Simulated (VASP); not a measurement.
# YTl (Pm-3m) in VASP: single point with r2SCAN

Aim: the single point of YTl with r2SCAN.

Program: VASP 6.6.1. These are calculated values, not measurements. Logs are shortened: lines on timing, memory, paths and dates and some standing lists are left out, and cuts for length are marked.

### Step 1. The cell of the first run

Symmetry: Pm-3m, No. 221, cubic system. Conventional cell: a = 3.751 Å, b = 3.751 Å, c = 3.751 Å, α = 90.00°, β = 90.00°, γ = 90.00°. Y (site symmetry m-3m) has 8 Tl at 3.25 Å and 6 Y at 3.75 Å within 4.3 Å. Tl (site symmetry m-3m) has 8 Y at 3.25 Å and 6 Tl at 3.75 Å within 4.3 Å.

### Step 2. Single point, r2SCAN

POSCAR

```
YTl
1.0
    3.7510000000      0.0000000000      0.0000000000
    0.0000000000      3.7510000000      0.0000000000
    0.0000000000      0.0000000000      3.7510000000
Y Tl
1 1
Direct
    0.5000000000      0.5000000000      0.5000000000
    0.0000000000      0.0000000000      0.0000000000
```

INCAR.step1

```
SYSTEM = YTl
PREC     = Accurate       ! precision mode
ENCUT    = 520            ! plane-wave cutoff, eV
ISMEAR   = 0              ! smearing method
SIGMA    = 0.15           ! smearing width, eV
LREAL    = .FALSE.        ! projectors in reciprocal space
LASPH    = .TRUE.         ! aspherical terms in the spheres
NELM     = 60             ! most SCF steps
NBANDS   = 19             ! bands
GGA      = PE             ! functional
ALGO     = Normal         ! electronic algorithm
EDIFF    = 1E-4           ! SCF threshold, eV
LWAVE    = .TRUE.         ! write WAVECAR
LCHARG   = .FALSE.        ! write CHGCAR
```

INCAR.step2

```
SYSTEM = YTl
PREC     = Accurate       ! precision mode
ENCUT    = 520            ! plane-wave cutoff, eV
EDIFF    = 1E-6           ! SCF threshold, eV
ISMEAR   = 0              ! smearing method
SIGMA    = 0.15           ! smearing width, eV
LREAL    = .FALSE.        ! projectors in reciprocal space
LASPH    = .TRUE.         ! aspherical terms in the spheres
NELM     = 60             ! most SCF steps
ALGO     = Normal         ! electronic algorithm
ISIF     = 2              ! what is computed and relaxed
LWAVE    = .FALSE.        ! write WAVECAR
LCHARG   = .FALSE.        ! write CHGCAR
METAGGA  = R2SCAN         ! meta-GGA
LMIXTAU  = .TRUE.       
NBANDS   = 19             ! bands
ISTART   = 1
```

KPOINTS

```
Automatic mesh
0
G
  12 12 12
  0 0 0
```

Potentials or basis: VASP PAW PBE potentials, release 64 (Y_sv, Tl_d).

Started as:

```sh
$ cat potpaw_PBE.64/Y_sv/POTCAR potpaw_PBE.64/Tl_d/POTCAR > POTCAR
$ cp INCAR.step1 INCAR
$ mpirun -np 1 vasp_std > vasp.out
$ cp INCAR.step2 INCAR
$ mpirun -np 1 vasp_std > vasp.out
```

OUTCAR:

```text
SYSTEM = YTl
   PREC = Accurate
   ENCUT = 520
   EDIFF = 1E-6
   ISMEAR = 0
   LREAL = .FALSE.
   LASPH = .TRUE.
   NELM = 60
   ISIF = 2
   METAGGA = R2SCAN
   ISTART = 1

 ion  position               nearest neighbor table
   1  0.500  0.500  0.500-   2 3.25   2 3.25   2 3.25   2 3.25   2 3.25   2 3.25   2 3.25   2 3.25

   2  0.000  0.000  0.000-   1 3.25   1 3.25   1 3.25   1 3.25   1 3.25   1 3.25   1 3.25   1 3.25

  LATTYP: Found a simple cubic cell.
 ALAT       =     3.7510000000

  Lattice vectors:

 A1 = (   3.7510000000,   0.0000000000,   0.0000000000)
 A2 = (   0.0000000000,   3.7510000000,   0.0000000000)
 A3 = (   0.0000000000,   0.0000000000,   3.7510000000)

Analysis of symmetry for initial positions (statically):
=====================================================================
 Subroutine PRICEL returns:
 Original cell was already a primitive cell.

 Routine SETGRP: Setting up the symmetry group for a
 simple cubic supercell.

 Subroutine GETGRP returns: Found 48 space group operations
 (whereof 48 operations were pure point group operations)
 out of a pool of 48 trial point group operations.

The static configuration has the point symmetry O_h .

Analysis of symmetry for dynamics (positions and initial velocities):
=====================================================================
 Subroutine PRICEL returns:
 Original cell was already a primitive cell.

 Routine SETGRP: Setting up the symmetry group for a
 simple cubic supercell.

 Subroutine GETGRP returns: Found 48 space group operations
 (whereof 48 operations were pure point group operations)
 out of a pool of 48 trial point group operations.

The dynamic configuration has the point symmetry O_h .

 Subroutine INISYM returns: Found 48 space group operations
 (whereof 48 operations are pure point group operations),
 and found     1 'primitive' translations

----------------------------------------------------------------------------------------

                                     Primitive cell

  volume of cell :      52.7766

  direct lattice vectors                    reciprocal lattice vectors
     3.751000000  0.000000000  0.000000000     0.266595575  0.000000000  0.000000000
     0.000000000  3.751000000  0.000000000     0.000000000  0.266595575  0.000000000
     0.000000000  0.000000000  3.751000000     0.000000000  0.000000000  0.266595575

  length of vectors
     3.751000000  3.751000000  3.751000000     0.266595575  0.266595575  0.266595575

  position of ions in fractional coordinates (direct lattice)
     0.500000000  0.500000000  0.500000000
     0.000000000  0.000000000  0.000000000

  ion indices of the primitive-cell ions
   primitive index   ion index
                 1           1
                 2           2

----------------------------------------------------------------------------------------

 KPOINTS: Automatic mesh

Automatic generation of k-mesh.
 Grid dimensions read from file:
 generate k-points for:   12   12   12

 Generating k-lattice:

  Cartesian coordinates                     Fractional coordinates (reciprocal lattice)
     0.022216298  0.000000000  0.000000000     0.083333333  0.000000000  0.000000000
     0.000000000  0.022216298  0.000000000     0.000000000  0.083333333  0.000000000
     0.000000000  0.000000000  0.022216298     0.000000000  0.000000000  0.083333333

  Length of vectors
     0.022216298  0.022216298  0.022216298

  Shift w.r.t. Gamma in fractional coordinates (k-lattice)
     0.000000000  0.000000000  0.000000000

 Subroutine IBZKPT returns following result:
 ===========================================

 Found     84 irreducible k-points:

 Following reciprocal coordinates:
            Coordinates               Weight
  0.000000  0.000000  0.000000      1.000000
  0.083333  0.000000  0.000000      6.000000
  0.166667  0.000000  0.000000      6.000000
  0.250000  0.000000  0.000000      6.000000
  0.333333  0.000000  0.000000      6.000000
  0.416667  0.000000  0.000000      6.000000
[... 16 lines left out ...]
  0.333333  0.333333  0.000000     12.000000
  0.416667  0.333333  0.000000     24.000000
 [... further k-points ...]
   k-points           NKPTS =     84   k-points in BZ     NKDIM =     84   number of bands    NBANDS=     19
   number of dos      NEDOS =    301   number of ions     NIONS =      2
   total plane-waves  NPLWV =  21952
   dimension x,y,z NGX =    28 NGY =   28 NGZ =   28
   dimension x,y,z NGXF=    56 NGYF=   56 NGZF=   56
   ions per type =               1   1
   NGX,Y,Z   is equivalent  to a cutoff of  12.41, 12.41, 12.41 a.u.
   NGXF,Y,Z  is equivalent  to a cutoff of  24.82, 24.82, 24.82 a.u.
 SYSTEM =  YTl
   PREC   = accura    normal or accurate (medium, high low for compatibility)
   ISTART =      1    job   : 0-new  1-cont  2-samecut
   ICHARG =      0    charge: 1-file 2-atom 10-const
   ISPIN  =      1    spin polarized calculation?
   LNONCOLLINEAR =      F non collinear calculations
   LSORBIT =      F    spin-orbit coupling
   LASPH  =      T    aspherical Exc in radial PAW
   ENCUT  =  520.0 eV  38.22 Ry    6.18 a.u.   6.97  6.97  6.97*2*pi/ulx,y,z
   NELM   =     60;   NELMIN=  2; NELMDL=  0     # of ELM steps
   EDIFF  = 0.1E-05   stopping-criterion for ELM
   LREAL  =      F    real-space projection
   EDIFFG = 0.1E-04   stopping-criterion for IOM
   NSW    =      0    number of steps for IOM
   IBRION =     -1    ionic relax: 0-MD 1-quasi-New 2-CG
   NFREE  =      0    steps in history (QN), initial steepest desc. (CG)
   ISIF   =      2    stress and relaxation
   ISYM   =      2    0-nonsym 1-usesym 2-fastsym
   POTIM  = 0.5000    time-step for ionic-motion
   TEBEG  =    0.0;   TEEND  =   0.0 temperature during run
   PSTRESS=    0.0 pullay stress
   NELECT =      24.0000    total number of electrons
   NUPDOWN=      -1.0000    fix difference up-down
   EMIN   =  10.00;   EMAX   =-10.00  energy-range for DOS
   EFERMI =   0.00;   METHOD = LEGACY
   ISMEAR =     0;   SIGMA  =   0.15  broadening in eV -4-tet -1-fermi 0-gaus
   EFERMI_NEDOS =   21; number of points for ismear=-14 and -15
   IALGO  =     38    algorithm
   IMIX   =      4    mixing-type and parameters
     AMIX     =   0.40;   BMIX     =  1.00
     AMIX_MAG =   1.60;   BMIX_MAG =  1.00
  volume/ion in A,a.u.               =      26.39       178.08
  Fermi-wavevector in a.u.,A,eV,Ry     =   1.258920  2.379014 21.563600  1.584880
  Thomas-Fermi vector in A             =   2.392506
   LORBIT       =      0    0 simple, 1 ext, 2 COOP (PROOUT), +10 PAW based schemes
   METAGGA = R2SCAN    functional components
   LHFCALC =     F    Hartree Fock is set to
   AEXX    =    0.0000 exact exchange contribution
   IVDW    =     0    specifies the selected vdW correction
   LEPSILON=     F    determine dielectric tensor
   LRPA    =     F    only Hartree local field effects (RPA)
 non-spin polarized calculation
 Gauss-broadening in eV      SIGMA  =   0.15
  energy-cutoff  :      520.00
  volume of cell :       52.78
 maximum number of plane-waves:      1452
 NGX is ok and might be reduce to    28
   NGX = 13   NGY = 13   NGZ = 13

 number of electron      24.0000011 magnetization

 Free energy of the ion-electron system (eV)
  ---------------------------------------------------
  ext. energy  EPLUGINS =         0.00000000
  ---------------------------------------------------
  free energy    TOTEN  =       -74.41273168 eV

  energy without entropy =      -74.39790826  energy(sigma->0) =      -74.40531997

 E-fermi :   6.2137     XC(G=0): -11.2768

 val. band max:        6.2102070989   @ k =   0.3333   0.0833   0.0000
 cond. band min:       6.2231152832   @ k =   0.3333   0.0000   0.0000
 fundamental gap:      0.0129081843
 Fermi energy:         6.2136750020

 k-point     1 :       0.0000    0.0000    0.0000
  band No.  band energies     occupation
      1     -38.5447      2.00000
      2     -17.7997      2.00000
      3     -17.7997      2.00000
      4     -17.7997      2.00000
      5      -6.0853      2.00000
      6      -6.0853      2.00000
[... 11 lines left out ...]
     18       9.9605      0.00000
     19      12.3879      0.00000

 k-point     2 :       0.0833    0.0000    0.0000
  band No.  band energies     occupation
      1     -38.5438      2.00000
      2     -17.8158      2.00000
      3     -17.7987      2.00000
      4     -17.7987      2.00000
      5      -6.0822      2.00000
      6      -6.0647      2.00000
[... 11 lines left out ...]
     18      10.5606      0.00000
     19      12.9546      0.00000

 k-point     3 :       0.1667    0.0000    0.0000
  band No.  band energies     occupation
      1     -38.5413      2.00000
      2     -17.8593      2.00000
      3     -17.7959      2.00000
      4     -17.7959      2.00000
      5      -6.0735      2.00000
      6      -6.0089      2.00000
[... 11 lines left out ...]
     18      11.4568      0.00000
     19      13.8874      0.00000

 k-point     4 :       0.2500    0.0000    0.0000
  band No.  band energies     occupation
      1     -38.5378      2.00000
      2     -17.9179      2.00000
      3     -17.7921      2.00000
      4     -17.7921      2.00000
      5      -6.0617      2.00000
      6      -5.9338      2.00000
[... 11 lines left out ...]
     18      12.4399      0.00000
     19      14.4709      0.00000

 k-point     5 :       0.3333    0.0000    0.0000
  band No.  band energies     occupation
      1     -38.5343      2.00000
      2     -17.9758      2.00000
      3     -17.7883      2.00000
      4     -17.7883      2.00000
      5      -6.0498      2.00000
      6      -5.8613      2.00000
[... 11 lines left out ...]
     18      13.5002      0.00000
     19      14.5354      0.00000
[... 334 lines left out ...]
      2     -17.9965      2.00000
      3     -17.8894      2.00000
      4     -17.7734      2.00000
      5      -5.9769      2.00000
      6      -5.9700      2.00000
[... 11 lines left out ...]
     18      13.3124      0.00000
     19      13.8750      0.00000

 k-point    22 :       0.5000    0.2500    0.0000
  band No.  band energies     occupation
      1     -38.5243      2.00000
      2     -18.0107      2.00000
      3     -17.8875      2.00000
      4     -17.7721      2.00000
      5      -5.9853      2.00000
      6      -5.9676      2.00000
[... 11 lines left out ...]
     18      12.9212      0.00000
     19      13.9373      0.00000

 k-point    23 :       0.3333    0.3333    0.0000
  band No.  band energies     occupation
      1     -38.5243      2.00000
      2     -17.9532      2.00000
      3     -17.9421      2.00000
      4     -17.7715      2.00000
      5      -5.9956      2.00000
      6      -5.9613      2.00000
[... 11 lines left out ...]
     18      13.2579      0.00000
     19      13.4742      0.00000

 k-point    24 :       0.4167    0.3333    0.0000
  band No.  band energies     occupation
      1     -38.5219      2.00000
      2     -17.9859      2.00000
      3     -17.9405      2.00000
      4     -17.7674      2.00000
      5      -6.0257      2.00000
      6      -5.9535      2.00000
[... 11 lines left out ...]
     18      12.7158      0.00000
     19      13.2139      0.00000

 [... further k-points ...]

------------------------ aborting loop because EDIFF is reached ----------------------------------------

  FORCE on cell =-STRESS in cart. coord.  units (eV):
  Direction    XX          YY          ZZ          XY          YZ          ZX
  --------------------------------------------------------------------------------------
  -------------------------------------------------------------------------------------
  Total        0.5158238      0.5158238      0.5158238      0.0000000      0.0000000     -0.0000000
  in kB       15.6592425     15.6592425     15.6592425      0.0000000      0.0000000     -0.0000000
  external PRESSURE =      15.6592425 kB  Pullay stress =       0.0000000 kB

 VOLUME and BASIS-vectors are now :
 -----------------------------------------------------------------------------
  energy-cutoff  :      520.00
  volume of cell :       52.78
      direct lattice vectors                 reciprocal lattice vectors
     3.751000000  0.000000000  0.000000000     0.266595575  0.000000000  0.000000000
     0.000000000  3.751000000  0.000000000     0.000000000  0.266595575  0.000000000
     0.000000000  0.000000000  3.751000000     0.000000000  0.000000000  0.266595575

 POSITION                                       TOTAL-FORCE (eV/Angst)
 -----------------------------------------------------------------------------------
      1.87550      1.87550      1.87550         0.000000      0.000000      0.000000
      0.00000      0.00000      0.00000         0.000000      0.000000      0.000000
 -----------------------------------------------------------------------------------
    total drift:                               -0.000000      0.000000      0.000000

  FREE ENERGIE OF THE ION-ELECTRON SYSTEM (eV)
  ---------------------------------------------------
  free  energy   TOTEN  =       -74.4127316834 eV

  energy  without entropy=      -74.3979082639  energy(sigma->0) =      -74.40531997
```

Run time: 2.8 min. Hardware: 1 thread of Intel Xeon 8481C, shared host; peak memory 0.25 GiB.

Results:

* Free energy: -74.4127 eV
* Pressure: 1.6 GPa
* Band gap on the k mesh: zero (bands 12 and 13 overlap by 2.96 eV)

Levels at points of the mesh, in eV from the Fermi level:
| k point | band 9 | band 10 | band 11 | band 12 | band 13 | band 14 | band 15 | band 16 |
| --- | --- | --- | --- | --- | --- | --- | --- | --- |
| (0.00, 0.00, 0.00) | -12.03 | -9.61 | -0.11 | -0.11 | 3.12 | 3.12 | 3.12 | 3.75 |
| (0.50, 0.00, 0.00) | -12.00 | -7.38 | -4.42 | 0.05 | 0.66 | 0.66 | 3.64 | 4.72 |
| (0.50, 0.50, 0.00) | -11.79 | -6.75 | -1.76 | -1.76 | -0.01 | 2.55 | 2.55 | 4.44 |
| (0.50, 0.50, 0.50) | -11.78 | -4.55 | -2.75 | -2.75 | -2.75 | 4.40 | 4.40 | 4.40 |

Caveat: the PAW data sets were made with another functional, which shifts forces and pressure a little; spin-orbit coupling is left out, which moves the levels of the heavy elements.
